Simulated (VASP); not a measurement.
# LaMg3 in VASP: single point with r2SCAN

Aim: the single point of LaMg3 with r2SCAN.

Program: VASP 6.6.1. These are calculated values, not measurements. Logs are shortened: lines on timing, memory, paths and dates and some standing lists are left out, and cuts for length are marked.

## (1) The cell of the first run

The typed cell holds 4 atoms: a = 4.826 Å, b = 4.826 Å, c = 4.826 Å, α = 90.00°, β = 90.00°, γ = 90.00°.

## (2) Single point, r2SCAN

Input file POSCAR:

```
LaMg3
1.0
    4.8263130000      0.0000000000      0.0000000000
    0.0000000000      4.8263130000      0.0000000000
    0.0000000000      0.0000000000      4.8263130000
La Mg
1 3
Direct
   -0.0027644194     -0.0027166262      0.0022661489
    0.4972461152      0.4972642798      0.0023960357
   -0.0026928643      0.4972561198      0.5022757936
    0.4971910102     -0.0025811758      0.5022210479
```

Input file INCAR.step1:

```
  ALGO = Normal
  EDIFF = 1E-4
  ENCUT = 520
  GGA = PE
  ISMEAR = 1
  LASPH = True
  LCHARG = False
  LREAL = False
  LWAVE = True
  NBANDS = 16
  NELM = 60
  PREC = Accurate
  SIGMA = 0.05
```

Input file INCAR.step2:

```
  ALGO = Normal
  EDIFF = 1E-7
  ENCUT = 520
  ISIF = 2
  ISMEAR = 1
  ISTART = 1
  LASPH = True
  LCHARG = False
  LMIXTAU = True
  LREAL = False
  LWAVE = False
  METAGGA = R2SCAN
  NBANDS = 16
  NELM = 60
  PREC = Accurate
  SIGMA = 0.05
```

Input file KPOINTS:

```
k-points
0
Gamma
  4 4 4
```

Potentials or basis: VASP PAW PBE potentials, release 64 (La, Mg).

Started as:

```bash
> cat potpaw_PBE.64/La/POTCAR potpaw_PBE.64/Mg/POTCAR > POTCAR
> cp INCAR.step1 INCAR
> mpirun -np 1 vasp_std > vasp.out
> cp INCAR.step2 INCAR
> mpirun -np 1 vasp_std > vasp.out
```

OUTCAR:

```text
EDIFF = 1E-7
   ENCUT = 520
   ISIF = 2
   ISMEAR = 1
   ISTART = 1
   LASPH = True
   LREAL = False
   METAGGA = R2SCAN
   NELM = 60
   PREC = Accurate

 ion  position               nearest neighbor table
   1  0.997  0.997  0.002-   4 3.41   3 3.41   2 3.41   3 3.41   2 3.41   4 3.41   4 3.41   2 3.41
                             3 3.41   2 3.41   3 3.41   4 3.41
   2  0.497  0.497  0.002-   4 3.41   3 3.41   3 3.41   1 3.41   4 3.41   1 3.41   1 3.41   4 3.41
                             1 3.41   3 3.41   3 3.41   4 3.41
   3  0.997  0.497  0.502-   4 3.41   2 3.41   2 3.41   4 3.41   1 3.41   1 3.41   1 3.41   1 3.41
                             4 3.41   2 3.41   2 3.41   4 3.41
   4  0.497  0.997  0.502-   2 3.41   3 3.41   1 3.41   3 3.41   2 3.41   1 3.41   1 3.41   2 3.41
                             3 3.41   1 3.41   3 3.41   2 3.41

  LATTYP: Found a simple cubic cell.
 ALAT       =     4.8263130000

  Lattice vectors:

 A1 = (   4.8263130000,   0.0000000000,   0.0000000000)
 A2 = (   0.0000000000,   4.8263130000,   0.0000000000)
 A3 = (   0.0000000000,   0.0000000000,   4.8263130000)

Analysis of symmetry for initial positions (statically):
=====================================================================
 Subroutine PRICEL returns:
 Original cell was already a primitive cell.

 Routine SETGRP: Setting up the symmetry group for a
 simple cubic supercell.

 Subroutine GETGRP returns: Found  1 space group operations
 (whereof  1 operations were pure point group operations)
 out of a pool of 48 trial point group operations.

The static configuration has the point symmetry C_1 .

Analysis of symmetry for dynamics (positions and initial velocities):
=====================================================================
 Subroutine PRICEL returns:
 Original cell was already a primitive cell.

 Routine SETGRP: Setting up the symmetry group for a
 simple cubic supercell.

 Subroutine GETGRP returns: Found  1 space group operations
 (whereof  1 operations were pure point group operations)
 out of a pool of 48 trial point group operations.

The dynamic configuration has the point symmetry C_1 .

 Subroutine INISYM returns: Found  1 space group operations
 (whereof  1 operations are pure point group operations),
 and found     1 'primitive' translations

----------------------------------------------------------------------------------------

                                     Primitive cell

  volume of cell :     112.4207

  direct lattice vectors                    reciprocal lattice vectors
     4.826313000  0.000000000  0.000000000     0.207197503  0.000000000  0.000000000
     0.000000000  4.826313000  0.000000000     0.000000000  0.207197503  0.000000000
     0.000000000  0.000000000  4.826313000     0.000000000  0.000000000  0.207197503

  length of vectors
     4.826313000  4.826313000  4.826313000     0.207197503  0.207197503  0.207197503

  position of ions in fractional coordinates (direct lattice)
     0.997235581  0.997283374  0.002266149
     0.497246115  0.497264280  0.002396036
     0.997307136  0.497256120  0.502275794
     0.497191010  0.997418824  0.502221048

  ion indices of the primitive-cell ions
   primitive index   ion index
                 1           1
                 2           2
                 3           3
                 4           4

----------------------------------------------------------------------------------------

 KPOINTS: k-points

Automatic generation of k-mesh.
 Grid dimensions read from file:
 generate k-points for:    4    4    4

 Generating k-lattice:

  Cartesian coordinates                     Fractional coordinates (reciprocal lattice)
     0.051799376  0.000000000  0.000000000     0.250000000  0.000000000  0.000000000
     0.000000000  0.051799376  0.000000000     0.000000000  0.250000000  0.000000000
     0.000000000  0.000000000  0.051799376     0.000000000  0.000000000  0.250000000

  Length of vectors
     0.051799376  0.051799376  0.051799376

  Shift w.r.t. Gamma in fractional coordinates (k-lattice)
     0.000000000  0.000000000  0.000000000

 Subroutine IBZKPT returns following result:
 ===========================================

 Found     36 irreducible k-points:

 Following reciprocal coordinates:
            Coordinates               Weight
  0.000000  0.000000  0.000000      1.000000
  0.250000  0.000000  0.000000      2.000000
  0.000000  0.250000  0.000000      2.000000
  0.000000  0.000000  0.250000      2.000000
  0.500000  0.000000  0.000000      1.000000
  0.000000  0.500000  0.000000      1.000000
[... 16 lines left out ...]
  0.250000  0.250000  0.250000      2.000000
 -0.250000  0.250000  0.250000      2.000000
 [... further k-points ...]
   k-points           NKPTS =     36   k-points in BZ     NKDIM =     36   number of bands    NBANDS=     16
   number of dos      NEDOS =    301   number of ions     NIONS =      4
   total plane-waves  NPLWV =  46656
   dimension x,y,z NGX =    36 NGY =   36 NGZ =   36
   dimension x,y,z NGXF=    72 NGYF=   72 NGZF=   72
   ions per type =               1   3
   NGX,Y,Z   is equivalent  to a cutoff of  12.40, 12.40, 12.40 a.u.
   NGXF,Y,Z  is equivalent  to a cutoff of  24.80, 24.80, 24.80 a.u.
 SYSTEM =  unknown system
   PREC   = accura    normal or accurate (medium, high low for compatibility)
   ISTART =      1    job   : 0-new  1-cont  2-samecut
   ICHARG =      0    charge: 1-file 2-atom 10-const
   ISPIN  =      1    spin polarized calculation?
   LNONCOLLINEAR =      F non collinear calculations
   LSORBIT =      F    spin-orbit coupling
   LASPH  =      T    aspherical Exc in radial PAW
   ENCUT  =  520.0 eV  38.22 Ry    6.18 a.u.   8.97  8.97  8.97*2*pi/ulx,y,z
   NELM   =     60;   NELMIN=  2; NELMDL=  0     # of ELM steps
   EDIFF  = 0.1E-06   stopping-criterion for ELM
   LREAL  =      F    real-space projection
   EDIFFG = 0.1E-05   stopping-criterion for IOM
   NSW    =      0    number of steps for IOM
   IBRION =     -1    ionic relax: 0-MD 1-quasi-New 2-CG
   NFREE  =      0    steps in history (QN), initial steepest desc. (CG)
   ISIF   =      2    stress and relaxation
   ISYM   =      2    0-nonsym 1-usesym 2-fastsym
   POTIM  = 0.5000    time-step for ionic-motion
   TEBEG  =    0.0;   TEEND  =   0.0 temperature during run
   PSTRESS=    0.0 pullay stress
   NELECT =      17.0000    total number of electrons
   NUPDOWN=      -1.0000    fix difference up-down
   EMIN   =  10.00;   EMAX   =-10.00  energy-range for DOS
   EFERMI =   0.00;   METHOD = LEGACY
   ISMEAR =     1;   SIGMA  =   0.05  broadening in eV -4-tet -1-fermi 0-gaus
   EFERMI_NEDOS =   21; number of points for ismear=-14 and -15
   IALGO  =     38    algorithm
   IMIX   =      4    mixing-type and parameters
     AMIX     =   0.40;   BMIX     =  1.00
     AMIX_MAG =   1.60;   BMIX_MAG =  1.00
  volume/ion in A,a.u.               =      28.11       189.66
  Fermi-wavevector in a.u.,A,eV,Ry     =   0.872186  1.648192 10.350060  0.760708
  Thomas-Fermi vector in A             =   1.991399
   LORBIT       =      0    0 simple, 1 ext, 2 COOP (PROOUT), +10 PAW based schemes
   METAGGA = R2SCAN    functional components
   LHFCALC =     F    Hartree Fock is set to
   AEXX    =    0.0000 exact exchange contribution
   IVDW    =     0    specifies the selected vdW correction
   LEPSILON=     F    determine dielectric tensor
   LRPA    =     F    only Hartree local field effects (RPA)
 non-spin polarized calculation
 Methfessel and Paxton  Order N= 1 SIGMA  =   0.05
  energy-cutoff  :      520.00
  volume of cell :      112.42
 maximum number of plane-waves:      3050
   NGX = 17   NGY = 17   NGZ = 17

 number of electron      16.9999999 magnetization

 Free energy of the ion-electron system (eV)
  ---------------------------------------------------
  ext. energy  EPLUGINS =         0.00000000
  ---------------------------------------------------
  free energy    TOTEN  =       -42.25590572 eV

  energy without entropy =      -42.25165367  energy(sigma->0) =      -42.25448837

 E-fermi :   3.9226     XC(G=0):  -9.2329

 val. band max:        3.9186764932   @ k =   0.5000   0.5000   0.2500
 cond. band min:       3.9393424028   @ k =   0.5000   0.2500   0.0000
 fundamental gap:      0.0206659097
 Fermi energy:         3.9226117278

 k-point     1 :       0.0000    0.0000    0.0000
  band No.  band energies     occupation
      1     -30.0709      2.00000
      2     -13.3440      2.00000
      3     -13.3440      2.00000
      4     -13.3440      2.00000
      5      -1.9927      2.00000
      6       2.6696      2.00000
[... 8 lines left out ...]
     15       5.9323      0.00000
     16       5.9323      0.00000

 k-point     2 :       0.2500    0.0000    0.0000
  band No.  band energies     occupation
      1     -30.0692      2.00000
      2     -13.3951      2.00000
      3     -13.3398      2.00000
      4     -13.3398      2.00000
      5      -1.4861      2.00000
      6       1.7139      2.00000
[... 8 lines left out ...]
     15       6.1697      0.00000
     16       6.1825      0.00000

 k-point     3 :       0.0000    0.2500    0.0000
  band No.  band energies     occupation
      1     -30.0692      2.00000
      2     -13.3951      2.00000
      3     -13.3398      2.00000
      4     -13.3398      2.00000
      5      -1.4861      2.00000
      6       1.7139      2.00000
[... 8 lines left out ...]
     15       6.1653      0.00000
     16       6.1825      0.00000
[... 362 lines left out ...]
 k-point    23 :       0.2500    0.2500    0.2500
  band No.  band energies     occupation
      1     -30.0659      2.00000
      2     -13.3871      2.00000
      3     -13.3819      2.00000
      4     -13.3819      2.00000
      5      -0.5973      2.00000
      6       2.2023      2.00000
[... 8 lines left out ...]
     15       6.1677      0.00000
     16       6.1740      0.00000

 k-point    24 :      -0.2500    0.2500    0.2500
  band No.  band energies     occupation
      1     -30.0659      2.00000
      2     -13.3871      2.00000
      3     -13.3819      2.00000
      4     -13.3819      2.00000
      5      -0.5973      2.00000
      6       2.2022      2.00000
[... 8 lines left out ...]
     15       6.1677      0.00000
     16       6.1692      0.00000

 [... further k-points ...]

------------------------ aborting loop because EDIFF is reached ----------------------------------------

  FORCE on cell =-STRESS in cart. coord.  units (eV):
  Direction    XX          YY          ZZ          XY          YZ          ZX
  --------------------------------------------------------------------------------------
  -------------------------------------------------------------------------------------
  Total        0.1337809      0.1338088      0.1337507     -0.0000402      0.0000498      0.0000700
  in kB        1.9065941      1.9069912      1.9061637     -0.0005725      0.0007099      0.0009983
  external PRESSURE =       1.9065830 kB  Pullay stress =       0.0000000 kB

 VOLUME and BASIS-vectors are now :
 -----------------------------------------------------------------------------
  energy-cutoff  :      520.00
  volume of cell :      112.42
      direct lattice vectors                 reciprocal lattice vectors
     4.826313000  0.000000000  0.000000000     0.207197503  0.000000000  0.000000000
     0.000000000  4.826313000  0.000000000     0.000000000  0.207197503  0.000000000
     0.000000000  0.000000000  4.826313000     0.000000000  0.000000000  0.207197503

 POSITION                                       TOTAL-FORCE (eV/Angst)
 -----------------------------------------------------------------------------------
      4.81297      4.81320      0.01094         0.001018      0.001203     -0.001623
      2.39987      2.39995      0.01156        -0.000425     -0.000039     -0.000139
      4.81332      2.39991      2.42414        -0.000835      0.000061      0.000549
      2.39960      4.81386      2.42388         0.000242     -0.001226      0.001212
 -----------------------------------------------------------------------------------
    total drift:                                0.001989      0.002122     -0.002677

  FREE ENERGIE OF THE ION-ELECTRON SYSTEM (eV)
  ---------------------------------------------------
  free  energy   TOTEN  =       -42.2559057220 eV

  energy  without entropy=      -42.2516536710  energy(sigma->0) =      -42.25448837
```

It took 3.8 min on 1 thread of Intel Xeon Platinum 8259CL at 2.50GHz (Skylake/Cascade Lake), shared host; peak memory 0.27 GiB.

Results:

```yaml
Free_energy: -42.2559 eV
Pressure: 0.2 GPa
Band_gap_on_the_k_mesh: zero (an odd number of electrons rules out a gap without spin polarisation)
```

Forces in eV/Å, atoms in the order of the input:
```
La   0.001  0.001 -0.002
Mg   0.000  0.000  0.000
Mg  -0.001  0.000  0.001
Mg   0.000 -0.001  0.001
```

Caveat: the PAW data sets were made with another functional, which shifts forces and pressure a little; spin-orbit coupling is left out, which moves the levels of the heavy elements.

The gap in the log of VASP goes by the Fermi energy; the results here count the filled bands.